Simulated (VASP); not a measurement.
# TaTlO3 (Pm-3m) in VASP: a series of runs

TaTlO3 is run at these levels: PBEsol; tasks: single point.

Program: VASP 6.6.1. These are calculated values, not measurements. Logs are shortened: lines on timing, memory, paths and dates and some standing lists are left out, and cuts for length are marked.

## (1) The cell of the first run

The structure is cubic, space group Pm-3m (No. 221). The conventional cell has a = 3.975 Å, b = 3.975 Å, c = 3.975 Å, α = 90.00°, β = 90.00°, γ = 90.00°. Within 2.6 Å of Ta (site symmetry m-3m) lie 6 O at 1.99 Å. Tl (site symmetry m-3m) has 12 O at 2.81 Å and 8 Ta at 3.44 Å within 3.7 Å. Within 2.6 Å of O (site symmetry 4/mmm) lie 2 Ta at 1.99 Å.

## (2) Single point, PBEsol

INCAR reads:

```
ALGO = Normal ; EDIFF = 1E-7
ENCUT = 520 ; GGA = PS
ISIF = 2 ; ISMEAR = 0
LASPH = T ; LCHARG = T
LELF = T ; LREAL = F
LVHAR = T ; LWAVE = F
NBANDS = 29 ; NELM = 80
PREC = Accurate ; SIGMA = 0.01
```

KPOINTS reads:

```
k-points
0
Gamma
  6 6 6
```

POSCAR reads:

```
TaTlO3
1.0
    3.9747690334      0.0000000000      0.0000000000
    0.0000000000      3.9747690334      0.0000000000
    0.0000000000      0.0000000000      3.9747690334
Ta Tl O
1 1 3
Direct
    0.5000000000      0.5000000000      0.5000000000
    0.0000000000      0.0000000000      0.0000000000
    0.5000000000      0.5000000000      0.0000000000
    0.5000000000      0.0000000000      0.5000000000
    0.0000000000      0.5000000000      0.5000000000
```

Potentials or basis: VASP PAW PBE potentials, release 64 (Ta_pv, Tl_d, O).

Run with:

```console
$ cat potpaw_PBE.64/Ta_pv/POTCAR potpaw_PBE.64/Tl_d/POTCAR potpaw_PBE.64/O/POTCAR > POTCAR
$ mpirun -np 1 vasp_std > vasp.out
```

OUTCAR:

```text
EDIFF = 1E-7
   ENCUT = 520
   GGA = PS
   ISIF = 2
   ISMEAR = 0
   LASPH = T
   LREAL = F
   NELM = 80
   PREC = Accurate

 ion  position               nearest neighbor table
   1  0.500  0.500  0.500-   3 1.99   4 1.99   5 1.99   3 1.99   4 1.99   5 1.99   2 3.44   2 3.44
                             2 3.44   2 3.44   2 3.44   2 3.44   2 3.44   2 3.44
   2  0.000  0.000  0.000-   3 2.81   4 2.81   5 2.81   4 2.81   5 2.81   3 2.81   5 2.81   5 2.81
                             3 2.81   4 2.81   4 2.81   3 2.81   1 3.44   1 3.44   1 3.44   1 3.44
   3  0.500  0.500  0.000-   1 1.99   1 1.99   2 2.81   2 2.81   2 2.81   2 2.81
   4  0.500  0.000  0.500-   1 1.99   1 1.99   2 2.81   2 2.81   2 2.81   2 2.81
   5  0.000  0.500  0.500-   1 1.99   1 1.99   2 2.81   2 2.81   2 2.81   2 2.81

  LATTYP: Found a simple cubic cell.
 ALAT       =     3.9747690334

  Lattice vectors:

 A1 = (   3.9747690334,   0.0000000000,   0.0000000000)
 A2 = (   0.0000000000,   3.9747690334,   0.0000000000)
 A3 = (   0.0000000000,   0.0000000000,   3.9747690334)

Analysis of symmetry for initial positions (statically):
=====================================================================
 Subroutine PRICEL returns:
 Original cell was already a primitive cell.

 Routine SETGRP: Setting up the symmetry group for a
 simple cubic supercell.

 Subroutine GETGRP returns: Found 48 space group operations
 (whereof 48 operations were pure point group operations)
 out of a pool of 48 trial point group operations.

The static configuration has the point symmetry O_h .

Analysis of symmetry for dynamics (positions and initial velocities):
=====================================================================
 Subroutine PRICEL returns:
 Original cell was already a primitive cell.

 Routine SETGRP: Setting up the symmetry group for a
 simple cubic supercell.

 Subroutine GETGRP returns: Found 48 space group operations
 (whereof 48 operations were pure point group operations)
 out of a pool of 48 trial point group operations.

The dynamic configuration has the point symmetry O_h .

 Subroutine INISYM returns: Found 48 space group operations
 (whereof 48 operations are pure point group operations),
 and found     1 'primitive' translations

----------------------------------------------------------------------------------------

                                     Primitive cell

  volume of cell :      62.7965

  direct lattice vectors                    reciprocal lattice vectors
     3.974769033  0.000000000  0.000000000     0.251586945  0.000000000  0.000000000
     0.000000000  3.974769033  0.000000000     0.000000000  0.251586945  0.000000000
     0.000000000  0.000000000  3.974769033     0.000000000  0.000000000  0.251586945

  length of vectors
     3.974769033  3.974769033  3.974769033     0.251586945  0.251586945  0.251586945

  position of ions in fractional coordinates (direct lattice)
     0.500000000  0.500000000  0.500000000
     0.000000000  0.000000000  0.000000000
     0.500000000  0.500000000  0.000000000
     0.500000000  0.000000000  0.500000000
     0.000000000  0.500000000  0.500000000

  ion indices of the primitive-cell ions
   primitive index   ion index
                 1           1
                 2           2
                 3           3
                 4           4
                 5           5

----------------------------------------------------------------------------------------

 KPOINTS: k-points

Automatic generation of k-mesh.
 Grid dimensions read from file:
 generate k-points for:    6    6    6

 Generating k-lattice:

  Cartesian coordinates                     Fractional coordinates (reciprocal lattice)
     0.041931158  0.000000000  0.000000000     0.166666667  0.000000000  0.000000000
     0.000000000  0.041931158  0.000000000     0.000000000  0.166666667  0.000000000
     0.000000000  0.000000000  0.041931158     0.000000000  0.000000000  0.166666667

  Length of vectors
     0.041931158  0.041931158  0.041931158

  Shift w.r.t. Gamma in fractional coordinates (k-lattice)
     0.000000000  0.000000000  0.000000000

 Subroutine IBZKPT returns following result:
 ===========================================

 Found     20 irreducible k-points:

 Following reciprocal coordinates:
            Coordinates               Weight
  0.000000  0.000000  0.000000      1.000000
  0.166667  0.000000  0.000000      6.000000
  0.333333  0.000000  0.000000      6.000000
  0.500000  0.000000  0.000000      3.000000
  0.166667  0.166667  0.000000     12.000000
  0.333333  0.166667  0.000000     24.000000
[... 12 lines left out ...]
  0.500000  0.500000  0.333333      6.000000
  0.500000  0.500000  0.500000      1.000000
   k-points           NKPTS =     20   k-points in BZ     NKDIM =     20   number of bands    NBANDS=     29
   number of dos      NEDOS =    301   number of ions     NIONS =      5
   total plane-waves  NPLWV =  27000
   dimension x,y,z NGX =    30 NGY =   30 NGZ =   30
   dimension x,y,z NGXF=    60 NGYF=   60 NGZF=   60
   ions per type =               1   1   3
   NGX,Y,Z   is equivalent  to a cutoff of  12.55, 12.55, 12.55 a.u.
   NGXF,Y,Z  is equivalent  to a cutoff of  25.10, 25.10, 25.10 a.u.
 SYSTEM =  unknown system
   PREC   = accura    normal or accurate (medium, high low for compatibility)
   ISTART =      0    job   : 0-new  1-cont  2-samecut
   ICHARG =      2    charge: 1-file 2-atom 10-const
   ISPIN  =      1    spin polarized calculation?
   LNONCOLLINEAR =      F non collinear calculations
   LSORBIT =      F    spin-orbit coupling
   LASPH  =      T    aspherical Exc in radial PAW
   ENCUT  =  520.0 eV  38.22 Ry    6.18 a.u.   7.39  7.39  7.39*2*pi/ulx,y,z
   NELM   =     80;   NELMIN=  2; NELMDL= -5     # of ELM steps
   EDIFF  = 0.1E-06   stopping-criterion for ELM
   LREAL  =      F    real-space projection
   EDIFFG = 0.1E-05   stopping-criterion for IOM
   NSW    =      0    number of steps for IOM
   IBRION =     -1    ionic relax: 0-MD 1-quasi-New 2-CG
   NFREE  =      0    steps in history (QN), initial steepest desc. (CG)
   ISIF   =      2    stress and relaxation
   ISYM   =      2    0-nonsym 1-usesym 2-fastsym
   POTIM  = 0.5000    time-step for ionic-motion
   TEBEG  =    0.0;   TEEND  =   0.0 temperature during run
   PSTRESS=    0.0 pullay stress
   NELECT =      42.0000    total number of electrons
   NUPDOWN=      -1.0000    fix difference up-down
   EMIN   =  10.00;   EMAX   =-10.00  energy-range for DOS
   EFERMI =   0.00;   METHOD = LEGACY
   ISMEAR =     0;   SIGMA  =   0.01  broadening in eV -4-tet -1-fermi 0-gaus
   EFERMI_NEDOS =   21; number of points for ismear=-14 and -15
   IALGO  =     38    algorithm
   IMIX   =      4    mixing-type and parameters
     AMIX     =   0.40;   BMIX     =  1.00
     AMIX_MAG =   1.60;   BMIX_MAG =  1.00
  volume/ion in A,a.u.               =      12.56        84.75
  Fermi-wavevector in a.u.,A,eV,Ry     =   1.431680  2.705483 27.887975  2.049708
  Thomas-Fermi vector in A             =   2.551390
   LORBIT       =      0    0 simple, 1 ext, 2 COOP (PROOUT), +10 PAW based schemes
   GGA     = PS    functional components
   LHFCALC =     F    Hartree Fock is set to
   AEXX    =    0.0000 exact exchange contribution
   IVDW    =     0    specifies the selected vdW correction
   LEPSILON=     F    determine dielectric tensor
   LRPA    =     F    only Hartree local field effects (RPA)
 non-spin polarized calculation
 Gauss-broadening in eV      SIGMA  =   0.01
  energy-cutoff  :      520.00
  volume of cell :       62.80
 maximum number of plane-waves:      1743
 NGX is ok and might be reduce to    30
   NGX = 15   NGY = 15   NGZ = 15

 number of electron      41.9999986 magnetization

 Free energy of the ion-electron system (eV)
  ---------------------------------------------------
  ext. energy  EPLUGINS =         0.00000000
  ---------------------------------------------------
  free energy    TOTEN  =       -41.77229689 eV

  energy without entropy =      -41.77229689  energy(sigma->0) =      -41.77229689

 E-fermi :   5.9458     XC(G=0): -11.9542

 val. band max:        5.8604510691   @ k =   0.5000   0.0000   0.0000
 cond. band min:       6.3388807637   @ k =   0.5000   0.0000   0.0000
 fundamental gap:      0.4784296946
 Fermi energy:         5.9457670178

 k-point     1 :       0.0000    0.0000    0.0000
  band No.  band energies     occupation
      1     -29.8874      2.00000
      2     -29.8874      2.00000
      3     -29.8874      2.00000
      4     -13.6874      2.00000
      5     -12.7438      2.00000
      6     -12.7438      2.00000
[... 21 lines left out ...]
     28      14.0868      0.00000
     29      14.0868      0.00000

 k-point     2 :       0.1667    0.0000    0.0000
  band No.  band energies     occupation
      1     -29.9118      2.00000
      2     -29.8865      2.00000
      3     -29.8865      2.00000
      4     -13.5588      2.00000
      5     -12.7329      2.00000
      6     -12.5899      2.00000
[... 21 lines left out ...]
     28      13.9079      0.00000
     29      13.9079      0.00000

 k-point     3 :       0.3333    0.0000    0.0000
  band No.  band energies     occupation
      1     -29.9599      2.00000
      2     -29.8847      2.00000
      3     -29.8847      2.00000
      4     -13.3674      2.00000
      5     -12.7115      2.00000
      6     -12.1598      2.00000
[... 21 lines left out ...]
     28      13.6067      0.00000
     29      13.6067      0.00000

 k-point     4 :       0.5000    0.0000    0.0000
  band No.  band energies     occupation
      1     -29.9836      2.00000
      2     -29.8837      2.00000
      3     -29.8837      2.00000
      4     -13.2982      2.00000
      5     -12.7004      2.00000
      6     -11.8800      2.00000
[... 469 lines left out ...]
     28      15.3460      0.00000
     29      16.3149      0.00000

 k-point    19 :       0.5000    0.5000    0.3333
  band No.  band energies     occupation
      1     -29.9761      2.00000
      2     -29.9761      2.00000
      3     -29.9516      2.00000
      4     -12.1376      2.00000
      5     -11.7943      2.00000
      6     -11.7943      2.00000
[... 21 lines left out ...]
     28      15.5571      0.00000
     29      16.8754      0.00000

 k-point    20 :       0.5000    0.5000    0.5000
  band No.  band energies     occupation
      1     -29.9751      2.00000
      2     -29.9751      2.00000
      3     -29.9751      2.00000
      4     -11.7940      2.00000
      5     -11.7940      2.00000
      6     -11.7940      2.00000
[... 21 lines left out ...]
     28      16.2636      0.00000
     29      16.2636      0.00000

------------------------ aborting loop because EDIFF is reached ----------------------------------------

  FORCE on cell =-STRESS in cart. coord.  units (eV):
  Direction    XX          YY          ZZ          XY          YZ          ZX
  --------------------------------------------------------------------------------------
  -------------------------------------------------------------------------------------
  Total        4.1357859      4.1357859      4.1357859      0.0000000      0.0000000      0.0000000
  in kB      105.5195521    105.5195521    105.5195521      0.0000000      0.0000000      0.0000000
  external PRESSURE =     105.5195521 kB  Pullay stress =       0.0000000 kB

 VOLUME and BASIS-vectors are now :
 -----------------------------------------------------------------------------
  energy-cutoff  :      520.00
  volume of cell :       62.80
      direct lattice vectors                 reciprocal lattice vectors
     3.974769033  0.000000000  0.000000000     0.251586945  0.000000000  0.000000000
     0.000000000  3.974769033  0.000000000     0.000000000  0.251586945  0.000000000
     0.000000000  0.000000000  3.974769033     0.000000000  0.000000000  0.251586945

 POSITION                                       TOTAL-FORCE (eV/Angst)
 -----------------------------------------------------------------------------------
      1.98738      1.98738      1.98738         0.000000      0.000000      0.000000
      0.00000      0.00000      0.00000         0.000000      0.000000      0.000000
      1.98738      1.98738      0.00000         0.000000      0.000000      0.000000
      1.98738      0.00000      1.98738         0.000000      0.000000      0.000000
      0.00000      1.98738      1.98738         0.000000      0.000000      0.000000
 -----------------------------------------------------------------------------------
    total drift:                                0.000000      0.000000     -0.000000

  FREE ENERGIE OF THE ION-ELECTRON SYSTEM (eV)
  ---------------------------------------------------
  free  energy   TOTEN  =       -41.7722968915 eV

  energy  without entropy=      -41.7722968915  energy(sigma->0) =      -41.77229689
```

Wall time 37 s (1 thread of Intel Xeon Platinum 8488C (Sapphire Rapids), shared host); peak memory 0.19 GiB.

What came out:

```
Free energy            : -41.7723 eV
Pressure               : 10.6 GPa
Band gap on the k mesh : 0.48 eV, direct
```

Caveat: the PAW data sets were made with another functional, which shifts forces and pressure a little; spin-orbit coupling is left out, which moves the levels of the heavy elements.

## (3) Single point, PBEsol

This run uses another cell than the first one, of 12.83 Å³/atom, 1.021 times its volume.

INCAR reads:

```
  ALGO = Normal
  EDIFF = 1E-6
  ENCUT = 520
  GGA = PS
  ISIF = 2
  ISMEAR = 0
  LASPH = True
  LCHARG = True
  LELF = True
  LREAL = False
  LVHAR = True
  LWAVE = False
  NBANDS = 29
  NELM = 100
  PREC = Accurate
  SIGMA = 0.01
```

KPOINTS is that of step 2.

POSCAR, as its differences from that of step 2:

```diff
@@ -2,5 +2,5 @@
 1.0
-    3.9747690334      0.0000000000      0.0000000000
-    0.0000000000      3.9747690334      0.0000000000
-    0.0000000000      0.0000000000      3.9747690334
+    4.0026282937      0.0000000000      0.0000000000
+    0.0000000000      4.0026282937      0.0000000000
+    0.0000000000      0.0000000000      4.0026282937
 Ta Tl O
```

Potentials or basis: VASP PAW PBE potentials, release 64 (Ta_pv, Tl_d, O).

Run with:

```console
$ cat potpaw_PBE.64/Ta_pv/POTCAR potpaw_PBE.64/Tl_d/POTCAR potpaw_PBE.64/O/POTCAR > POTCAR
$ mpirun -np 1 vasp_std > vasp.out
```

It took 28 s on 1 thread of Intel Xeon Platinum 8488C (Sapphire Rapids), shared host; peak memory 0.19 GiB.

The run converged. Its results:

```
Free energy            : -41.8402 eV
Pressure               : 5.5 GPa
Band gap on the k mesh : 0.53 eV, direct
```

Levels at points of the mesh, in eV from the valence-band top:
```tsv
k point	band 19	band 20	band 21	band 22	band 23	band 24
(0.00, 0.00, 0.00)	-2.51	-2.51	-2.51	0.56	0.56	0.56
(0.50, 0.00, 0.00)	-2.41	-2.41	0.00	0.53	3.02	3.20
(0.50, 0.50, 0.00)	-3.37	-1.66	-0.91	3.29	3.29	4.67
(0.50, 0.50, 0.50)	-1.73	-1.73	-1.73	4.56	4.56	4.56
```

Caveat: the PAW data sets were made with another functional, which shifts forces and pressure a little; spin-orbit coupling is left out, which moves the levels of the heavy elements.

## (4) Single point, PBEsol

This run uses another cell than the first one, of 13.00 Å³/atom, 1.035 times its volume.

INCAR reads:

```
SYSTEM = TaTlO3
PREC     = Accurate       ! precision mode
ENCUT    = 520            ! plane-wave cutoff, eV
EDIFF    = 1E-7           ! SCF threshold, eV
ISMEAR   = 0              ! smearing method
SIGMA    = 0.01           ! smearing width, eV
LREAL    = .False.        ! projectors in reciprocal space
LASPH    = .True.         ! aspherical terms in the spheres
NELM     = 80             ! most SCF steps
ALGO     = Normal         ! electronic algorithm
ISIF     = 2              ! what is computed and relaxed
LWAVE    = .False.        ! write WAVECAR
LCHARG   = .True.         ! write CHGCAR
GGA      = PS             ! functional
LELF     = .True.         ! ELF
LVHAR    = .True.       
NBANDS   = 29             ! bands
```

KPOINTS reads:

```
Automatic mesh
0
Gamma
  6 6 6
  0 0 0
```

POSCAR, as its differences from that of step 3:

```diff
@@ -2,5 +2,5 @@
 1.0
-    4.0026282937      0.0000000000      0.0000000000
-    0.0000000000      4.0026282937      0.0000000000
-    0.0000000000      0.0000000000      4.0026282937
+    4.0207658023      0.0000000000      0.0000000000
+    0.0000000000      4.0207658023      0.0000000000
+    0.0000000000      0.0000000000      4.0207658023
 Ta Tl O
```

Run with:

```console
$ cat potpaw_PBE.64/Ta_pv/POTCAR potpaw_PBE.64/Tl_d/POTCAR potpaw_PBE.64/O/POTCAR > POTCAR
$ mpirun -np 1 vasp_std > vasp.out
```

Wall time 31 s (1 thread of Intel Xeon Platinum 8488C (Sapphire Rapids), shared host); peak memory 0.18 GiB.

Results (log left out):

```yaml
Free_energy: -41.8632 eV
Pressure: 2.4 GPa
Band_gap_on_the_k_mesh: 0.56 eV, direct
```

Levels at points of the mesh, in eV from the valence-band top:
| k point | band 18 | band 19 | band 20 | band 21 | band 22 | band 23 | band 24 | band 25 |
| --- | --- | --- | --- | --- | --- | --- | --- | --- |
| (0.00, 0.00, 0.00) | -2.73 | -2.45 | -2.45 | -2.45 | 0.59 | 0.59 | 0.59 | 4.90 |
| (0.50, 0.00, 0.00) | -2.75 | -2.35 | -2.35 | 0.00 | 0.56 | 3.03 | 3.18 | 3.18 |
| (0.50, 0.50, 0.00) | -3.87 | -3.33 | -1.60 | -0.91 | 3.26 | 3.26 | 4.62 | 5.11 |
| (0.50, 0.50, 0.50) | -3.36 | -1.66 | -1.66 | -1.66 | 4.51 | 4.51 | 4.51 | 6.81 |

Caveat: the PAW data sets were made with another functional, which shifts forces and pressure a little; spin-orbit coupling is left out, which moves the levels of the heavy elements. A k mesh can miss the band edges.

## (5) Single point, PBEsol

This run uses another cell than the first one, of 13.26 Å³/atom, 1.056 times its volume.

INCAR, as its differences from that of step 4:

```diff
@@ -8,3 +8,3 @@
 LASPH    = .True.         ! aspherical terms in the spheres
-NELM     = 80             ! most SCF steps
+NELM     = 100            ! most SCF steps
 ALGO     = Normal         ! electronic algorithm
```

KPOINTS is that of step 4.

POSCAR, as its differences from that of step 4:

```diff
@@ -2,5 +2,5 @@
 1.0
-    4.0207658023      0.0000000000      0.0000000000
-    0.0000000000      4.0207658023      0.0000000000
-    0.0000000000      0.0000000000      4.0207658023
+    4.0469909984      0.0000000000      0.0000000000
+    0.0000000000      4.0469909984      0.0000000000
+    0.0000000000      0.0000000000      4.0469909984
 Ta Tl O
```

Run with:

```console
$ cat potpaw_PBE.64/Ta_pv/POTCAR potpaw_PBE.64/Tl_d/POTCAR potpaw_PBE.64/O/POTCAR > POTCAR
$ mpirun -np 1 vasp_std > vasp.out
```

Run time: 36 s. Hardware: 1 thread of Intel Xeon Platinum 8488C (Sapphire Rapids), shared host; peak memory 0.19 GiB.

It converged, with:

| Property | Result |
| --- | --- |
| Free energy | -41.8679 eV |
| Pressure | -1.6 GPa |
| Band gap on the k mesh | 0.60 eV, direct |

Levels at points of the mesh, in eV from the valence-band top:
| k point | band 19 | band 20 | band 21 | band 22 | band 23 | band 24 |
| --- | --- | --- | --- | --- | --- | --- |
| (0.00, 0.00, 0.00) | -2.37 | -2.37 | -2.37 | 0.63 | 0.63 | 0.63 |
| (0.50, 0.00, 0.00) | -2.26 | -2.26 | 0.00 | 0.60 | 3.05 | 3.15 |
| (0.50, 0.50, 0.00) | -3.28 | -1.51 | -0.90 | 3.23 | 3.23 | 4.54 |
| (0.50, 0.50, 0.50) | -1.57 | -1.57 | -1.57 | 4.43 | 4.43 | 4.43 |

Caveat: the PAW data sets were made with another functional, which shifts forces and pressure a little; spin-orbit coupling is left out, which moves the levels of the heavy elements.

## (6) Summary

| cell | gap on the mesh (eV) | pressure (GPa) |
| --- | --- | --- |
| a = 3.975 Å, 5 atoms | 0.48 | 10.6 |
| a = 4.003 Å, 5 atoms | 0.53 | 5.5 |
| a = 4.021 Å, 5 atoms | 0.56 | 2.4 |
| a = 4.047 Å, 5 atoms | 0.60 | -1.6 |

Alike in all rows: task single point; level PBEsol; potentials or basis VASP PAW PBE potentials, release 64 (Ta_pv, Tl_d, O); no spin polarisation; k mesh 6 × 6 × 6; cutoff (eV) 520; smearing gaussian 0.01 eV.

Caveats: the PAW data sets were made with another functional, which shifts forces and pressure a little; spin-orbit coupling is left out, which moves the levels of the heavy elements.

Absolute energies hang on the potentials; compare differences alone.
